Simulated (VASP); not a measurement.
# LiFeP (P4/nmm) in VASP: single point with PBEsol

Aim: the single point of LiFeP with PBEsol.

Everything below comes from runs of VASP 6.6.1. Logs are shortened: lines on timing, memory, paths and dates and some standing lists are left out, and cuts for length are marked.

### 1 The cell of the first run

Symmetry: P4/nmm, No. 129, tetragonal system. Conventional cell: a = 3.667 Å, b = 3.667 Å, c = 5.829 Å, α = 90.00°, β = 90.00°, γ = 90.00°. Li (site symmetry 4mm) has 6 P at 2.63 to 3.20 Å and 4 Fe at 2.72 Å and 4 Li at 3.16 Å within 3.5 Å. Within 2.9 Å of Fe (site symmetry -4m2) lie 4 P at 2.19 Å and 4 Fe at 2.59 Å and 4 Li at 2.72 Å. Within 2.9 Å of P (site symmetry 4mm) lie 4 Fe at 2.19 Å and 5 Li at 2.63 to 2.72 Å.

### 2 Single point, PBEsol

Contents of INCAR:

```
ALGO     = Normal         # electronic algorithm
EDIFF    = 1E-6           # SCF threshold, eV
ENCUT    = 750            # plane-wave cutoff, eV
GGA      = PS             # functional
GGA_COMPAT= F            
ISIF     = 2              # what is computed and relaxed
ISMEAR   = 0              # smearing method
LASPH    = T              # aspherical terms in the spheres
LCHARG   = F              # write CHGCAR
LREAL    = F              # projectors in reciprocal space
LWAVE    = F              # write WAVECAR
NBANDS   = 25             # bands
NELM     = 120            # most SCF steps
PREC     = Accurate       # precision mode
SIGMA    = 0.1            # smearing width, eV
```

Contents of KPOINTS:

```
k-points
0
Gamma
  8 8 6
```

Contents of POSCAR:

```
LiFeP
1.0
    3.6669254000      0.0000000000      0.0000000000
    0.0000000000      3.6669254000      0.0000000000
    0.0000000000      0.0000000000      5.8293035200
Li Fe P
2 2 2
Direct
    0.0000000000      0.5000000000      0.6545373900
    0.5000000000      0.0000000000      0.3454626100
    0.0000000000      0.0000000000      0.0000000000
    0.5000000000      0.5000000000      0.0000000000
    0.5000000000      0.0000000000      0.7957892200
    0.0000000000      0.5000000000      0.2042107800
```

Potentials or basis: VASP PAW PBE potentials, release 64 (Li_sv, Fe, P).

Command:

```sh
cat potpaw_PBE.64/Li_sv/POTCAR potpaw_PBE.64/Fe/POTCAR potpaw_PBE.64/P/POTCAR > POTCAR
mpirun -np 1 vasp_std > vasp.out
```

OUTCAR:

```text
EDIFF = 1E-6
   ENCUT = 750
   GGA = PS
   ISIF = 2
   ISMEAR = 0
   LASPH = T
   LREAL = F
   NELM = 120
   PREC = Accurate

 ion  position               nearest neighbor table
   1  0.000  0.500  0.655-   6 2.63   5 2.72   5 2.72   5 2.72   5 2.72   3 2.72   4 2.72   4 2.72
                             3 2.72
   2  0.500  0.000  0.345-   5 2.63   6 2.72   6 2.72   6 2.72   6 2.72   3 2.72   3 2.72   4 2.72
                             4 2.72
   3  0.000  0.000  0.000-   5 2.19   6 2.19   6 2.19   5 2.19   4 2.59   4 2.59   4 2.59   4 2.59
                             2 2.72   1 2.72   2 2.72   1 2.72
   4  0.500  0.500  0.000-   5 2.19   6 2.19   5 2.19   6 2.19   3 2.59   3 2.59   3 2.59   3 2.59
                             1 2.72   2 2.72   2 2.72   1 2.72
   5  0.500  0.000  0.796-   3 2.19   4 2.19   4 2.19   3 2.19   2 2.63   1 2.72   1 2.72   1 2.72
                             1 2.72
   6  0.000  0.500  0.204-   3 2.19   4 2.19   3 2.19   4 2.19   1 2.63   2 2.72   2 2.72   2 2.72
                             2 2.72

  LATTYP: Found a simple tetragonal cell.
 ALAT       =     3.6669254000
 C/A-ratio  =     1.5896978760

  Lattice vectors:

 A1 = (   3.6669254000,   0.0000000000,   0.0000000000)
 A2 = (   0.0000000000,   3.6669254000,   0.0000000000)
 A3 = (   0.0000000000,   0.0000000000,   5.8293035200)

Analysis of symmetry for initial positions (statically):
=====================================================================
 Subroutine PRICEL returns:
 Original cell was already a primitive cell.

 Routine SETGRP: Setting up the symmetry group for a
 simple tetragonal supercell.

 Subroutine GETGRP returns: Found 16 space group operations
 (whereof  8 operations were pure point group operations)
 out of a pool of 16 trial point group operations.

The static configuration has the point symmetry D_2d.
 The point group associated with its full space group is D_4h.

Analysis of symmetry for dynamics (positions and initial velocities):
=====================================================================
 Subroutine PRICEL returns:
 Original cell was already a primitive cell.

 Routine SETGRP: Setting up the symmetry group for a
 simple tetragonal supercell.

 Subroutine GETGRP returns: Found 16 space group operations
 (whereof  8 operations were pure point group operations)
 out of a pool of 16 trial point group operations.

The dynamic configuration has the point symmetry D_2d.
 The point group associated with its full space group is D_4h.

 Subroutine INISYM returns: Found 16 space group operations
 (whereof  8 operations are pure point group operations),
 and found     1 'primitive' translations

----------------------------------------------------------------------------------------

                                     Primitive cell

  volume of cell :      78.3828

  direct lattice vectors                    reciprocal lattice vectors
     3.666925400  0.000000000  0.000000000     0.272708029  0.000000000  0.000000000
     0.000000000  3.666925400  0.000000000     0.000000000  0.272708029  0.000000000
     0.000000000  0.000000000  5.829303520     0.000000000  0.000000000  0.171547080

  length of vectors
     3.666925400  3.666925400  5.829303520     0.272708029  0.272708029  0.171547080

  position of ions in fractional coordinates (direct lattice)
     0.000000000  0.500000000  0.654537390
     0.500000000  0.000000000  0.345462610
     0.000000000  0.000000000  0.000000000
     0.500000000  0.500000000  0.000000000
     0.500000000  0.000000000  0.795789220
     0.000000000  0.500000000  0.204210780

  ion indices of the primitive-cell ions
   primitive index   ion index
                 1           1
                 2           2
                 3           3
                 4           4
                 5           5
                 6           6

----------------------------------------------------------------------------------------

 KPOINTS: k-points

Automatic generation of k-mesh.
 Grid dimensions read from file:
 generate k-points for:    8    8    6

 Generating k-lattice:

  Cartesian coordinates                     Fractional coordinates (reciprocal lattice)
     0.034088504  0.000000000  0.000000000     0.125000000  0.000000000  0.000000000
     0.000000000  0.034088504  0.000000000     0.000000000  0.125000000  0.000000000
     0.000000000  0.000000000  0.028591180     0.000000000  0.000000000  0.166666667

  Length of vectors
     0.034088504  0.034088504  0.028591180

  Shift w.r.t. Gamma in fractional coordinates (k-lattice)
     0.000000000  0.000000000  0.000000000

 Subroutine IBZKPT returns following result:
 ===========================================

 Found     60 irreducible k-points:

 Following reciprocal coordinates:
            Coordinates               Weight
  0.000000  0.000000  0.000000      1.000000
  0.125000  0.000000  0.000000      4.000000
  0.250000  0.000000  0.000000      4.000000
  0.375000  0.000000  0.000000      4.000000
  0.500000  0.000000  0.000000      2.000000
  0.125000  0.125000  0.000000      4.000000
[... 16 lines left out ...]
  0.375000  0.125000  0.166667     16.000000
  0.500000  0.125000  0.166667      8.000000
 [... further k-points ...]
   k-points           NKPTS =     60   k-points in BZ     NKDIM =     60   number of bands    NBANDS=     25
   number of dos      NEDOS =    301   number of ions     NIONS =      6
   total plane-waves  NPLWV =  69984
   dimension x,y,z NGX =    36 NGY =   36 NGZ =   54
   dimension x,y,z NGXF=    72 NGYF=   72 NGZF=  108
   ions per type =               2   2   2
   NGX,Y,Z   is equivalent  to a cutoff of  16.32, 16.32, 15.40 a.u.
   NGXF,Y,Z  is equivalent  to a cutoff of  32.64, 32.64, 30.80 a.u.
 SYSTEM =  unknown system
   PREC   = accura    normal or accurate (medium, high low for compatibility)
   ISTART =      0    job   : 0-new  1-cont  2-samecut
   ICHARG =      2    charge: 1-file 2-atom 10-const
   ISPIN  =      1    spin polarized calculation?
   LNONCOLLINEAR =      F non collinear calculations
   LSORBIT =      F    spin-orbit coupling
   LASPH  =      T    aspherical Exc in radial PAW
   ENCUT  =  750.0 eV  55.12 Ry    7.42 a.u.   8.19  8.19 13.02*2*pi/ulx,y,z
   NELM   =    120;   NELMIN=  2; NELMDL= -5     # of ELM steps
   EDIFF  = 0.1E-05   stopping-criterion for ELM
   LREAL  =      F    real-space projection
   EDIFFG = 0.1E-04   stopping-criterion for IOM
   NSW    =      0    number of steps for IOM
   IBRION =     -1    ionic relax: 0-MD 1-quasi-New 2-CG
   NFREE  =      0    steps in history (QN), initial steepest desc. (CG)
   ISIF   =      2    stress and relaxation
   ISYM   =      2    0-nonsym 1-usesym 2-fastsym
   POTIM  = 0.5000    time-step for ionic-motion
   TEBEG  =    0.0;   TEEND  =   0.0 temperature during run
   PSTRESS=    0.0 pullay stress
   NELECT =      32.0000    total number of electrons
   NUPDOWN=      -1.0000    fix difference up-down
   EMIN   =  10.00;   EMAX   =-10.00  energy-range for DOS
   EFERMI =   0.00;   METHOD = LEGACY
   ISMEAR =     0;   SIGMA  =   0.10  broadening in eV -4-tet -1-fermi 0-gaus
   EFERMI_NEDOS =   21; number of points for ismear=-14 and -15
   IALGO  =     38    algorithm
   IMIX   =      4    mixing-type and parameters
     AMIX     =   0.40;   BMIX     =  1.00
     AMIX_MAG =   1.60;   BMIX_MAG =  1.00
  volume/ion in A,a.u.               =      13.06        88.16
  Fermi-wavevector in a.u.,A,eV,Ry     =   1.214464  2.295004 20.067534  1.474922
  Thomas-Fermi vector in A             =   2.349883
   LORBIT       =      0    0 simple, 1 ext, 2 COOP (PROOUT), +10 PAW based schemes
   GGA     = PS    functional components
   LHFCALC =     F    Hartree Fock is set to
   AEXX    =    0.0000 exact exchange contribution
   IVDW    =     0    specifies the selected vdW correction
   LEPSILON=     F    determine dielectric tensor
   LRPA    =     F    only Hartree local field effects (RPA)
 non-spin polarized calculation
 Gauss-broadening in eV      SIGMA  =   0.10
  energy-cutoff  :      750.00
  volume of cell :       78.38
 maximum number of plane-waves:      3680
 NGX is ok and might be reduce to    36
   NGX = 17   NGY = 17   NGZ = 27

 number of electron      31.9999991 magnetization

 Free energy of the ion-electron system (eV)
  ---------------------------------------------------
  ext. energy  EPLUGINS =         0.00000000
  ---------------------------------------------------
  free energy    TOTEN  =       -37.58572413 eV

  energy without entropy =      -37.56991060  energy(sigma->0) =      -37.57781737

 E-fermi :   5.5107     XC(G=0): -10.6327

 val. band max:        5.4979506284   @ k =   0.5000   0.3750   0.0000
 cond. band min:       5.5426747369   @ k =   0.1250   0.0000   0.0000
 fundamental gap:      0.0447241085
 Fermi energy:         5.5106837600

 k-point     1 :       0.0000    0.0000    0.0000
  band No.  band energies     occupation
      1     -39.7357      2.00000
      2     -39.7258      2.00000
      3      -6.9927      2.00000
      4      -4.9987      2.00000
      5      -0.1238      2.00000
      6       0.7555      2.00000
[... 17 lines left out ...]
     24      11.4414      0.00000
     25      11.4515      0.00000

 k-point     2 :       0.1250    0.0000    0.0000
  band No.  band energies     occupation
      1     -39.7352      2.00000
      2     -39.7261      2.00000
      3      -6.8659      2.00000
      4      -4.9822      2.00000
      5      -0.0026      2.00000
      6       0.8321      2.00000
[... 17 lines left out ...]
     24      11.7059      0.00000
     25      11.7815      0.00000

 k-point     3 :       0.2500    0.0000    0.0000
  band No.  band energies     occupation
      1     -39.7338      2.00000
      2     -39.7268      2.00000
      3      -6.5084      2.00000
      4      -4.9780      2.00000
      5       0.3126      2.00000
      6       0.8904      2.00000
[... 17 lines left out ...]
     24      12.4288      0.00000
     25      12.5518      0.00000

 k-point     4 :       0.3750    0.0000    0.0000
  band No.  band energies     occupation
      1     -39.7319      2.00000
      2     -39.7281      2.00000
      3      -5.9957      2.00000
      4      -5.1079      2.00000
      5       0.4500      2.00000
      6       0.5240      2.00000
[... 17 lines left out ...]
     24      12.4306      0.00000
     25      12.7185      0.00000

 k-point     5 :       0.5000    0.0000    0.0000
  band No.  band energies     occupation
      1     -39.7299      2.00000
      2     -39.7299      2.00000
      3      -5.4700      2.00000
      4      -5.4700      2.00000
      5       0.3274      2.00000
      6       0.3274      2.00000
[... 17 lines left out ...]
     24      12.3653      0.00000
     25      12.7446      0.00000

 k-point     6 :       0.1250    0.1250    0.0000
  band No.  band energies     occupation
      1     -39.7347      2.00000
      2     -39.7263      2.00000
      3      -6.7408      2.00000
      4      -4.9594      2.00000
      5       0.1175      2.00000
      6       0.9241      2.00000
[... 17 lines left out ...]
     24      11.8112      0.00000
     25      12.5882      0.00000
[... 393 lines left out ...]
 k-point    21 :       0.1250    0.1250    0.1667
  band No.  band energies     occupation
      1     -39.7347      2.00000
      2     -39.7263      2.00000
      3      -6.7131      2.00000
      4      -5.0243      2.00000
      5       0.1774      2.00000
      6       0.9340      2.00000
[... 17 lines left out ...]
     24      11.8548      0.00000
     25      12.5741      0.00000

 k-point    22 :       0.2500    0.1250    0.1667
  band No.  band energies     occupation
      1     -39.7334      2.00000
      2     -39.7270      2.00000
      3      -6.3628      2.00000
      4      -4.9861      2.00000
      5       0.3995      2.00000
      6       0.8460      2.00000
[... 17 lines left out ...]
     24      12.3415      0.00000
     25      12.5322      0.00000

 k-point    23 :       0.3750    0.1250    0.1667
  band No.  band energies     occupation
      1     -39.7316      2.00000
      2     -39.7282      2.00000
      3      -5.8665      2.00000
      4      -5.0633      2.00000
      5       0.3002      2.00000
      6       0.4390      2.00000
[... 17 lines left out ...]
     24      12.2038      0.00000
     25      12.4797      0.00000

 k-point    24 :       0.5000    0.1250    0.1667
  band No.  band energies     occupation
      1     -39.7298      2.00000
      2     -39.7298      2.00000
      3      -5.3737      2.00000
      4      -5.3737      2.00000
      5       0.1884      2.00000
      6       0.1884      2.00000
[... 17 lines left out ...]
     24      12.1693      0.00000
     25      12.5480      0.00000

 [... further k-points ...]

------------------------ aborting loop because EDIFF is reached ----------------------------------------

  FORCE on cell =-STRESS in cart. coord.  units (eV):
  Direction    XX          YY          ZZ          XY          YZ          ZX
  --------------------------------------------------------------------------------------
  -------------------------------------------------------------------------------------
  Total       -0.2985849     -0.2985849     -0.0403413      0.0000000      0.0000000     -0.0000000
  in kB       -6.1032006     -6.1032006     -0.8245926      0.0000000      0.0000000     -0.0000000
  external PRESSURE =      -4.3436646 kB  Pullay stress =       0.0000000 kB

 VOLUME and BASIS-vectors are now :
 -----------------------------------------------------------------------------
  energy-cutoff  :      750.00
  volume of cell :       78.38
      direct lattice vectors                 reciprocal lattice vectors
     3.666925400  0.000000000  0.000000000     0.272708029  0.000000000  0.000000000
     0.000000000  3.666925400  0.000000000     0.000000000  0.272708029  0.000000000
     0.000000000  0.000000000  5.829303520     0.000000000  0.000000000  0.171547080

 POSITION                                       TOTAL-FORCE (eV/Angst)
 -----------------------------------------------------------------------------------
      0.00000      1.83346      3.81550         0.000000     -0.000000      0.002321
      1.83346      0.00000      2.01381         0.000000     -0.000000     -0.002321
      0.00000      0.00000      0.00000         0.000000      0.000000      0.000000
      1.83346      1.83346      0.00000         0.000000     -0.000000      0.000000
      1.83346      0.00000      4.63890         0.000000     -0.000000     -0.116258
      0.00000      1.83346      1.19041         0.000000     -0.000000      0.116258
 -----------------------------------------------------------------------------------
    total drift:                                0.000000      0.000000     -0.000000

  FREE ENERGIE OF THE ION-ELECTRON SYSTEM (eV)
  ---------------------------------------------------
  free  energy   TOTEN  =       -37.5857241337 eV

  energy  without entropy=      -37.5699106003  energy(sigma->0) =      -37.57781737
```

Run time: 3.1 min. Hardware: 1 thread of Intel Xeon 8481C, shared host; peak memory 0.37 GiB.

What came out:

```
Free energy            : -37.5857 eV
Pressure               : -0.4 GPa
Largest force          : 0.116 eV/Å
Band gap on the k mesh : zero (bands 16 and 17 overlap by 0.57 eV)
```

Forces in eV/Å, atoms in the order of the input:
```
Li   0.000  0.000  0.002
Li   0.000  0.000 -0.002
Fe   0.000  0.000  0.000
Fe   0.000  0.000  0.000
P    0.000  0.000 -0.116
P    0.000  0.000  0.116
```

Caveat: the PAW data sets were made with another functional, which shifts forces and pressure a little; the run has no spin polarisation. Spin polarisation is off, so any magnetic state and its effect on volume and gap are missing.

The gap in the log of VASP goes by the Fermi energy; the results here count the filled bands.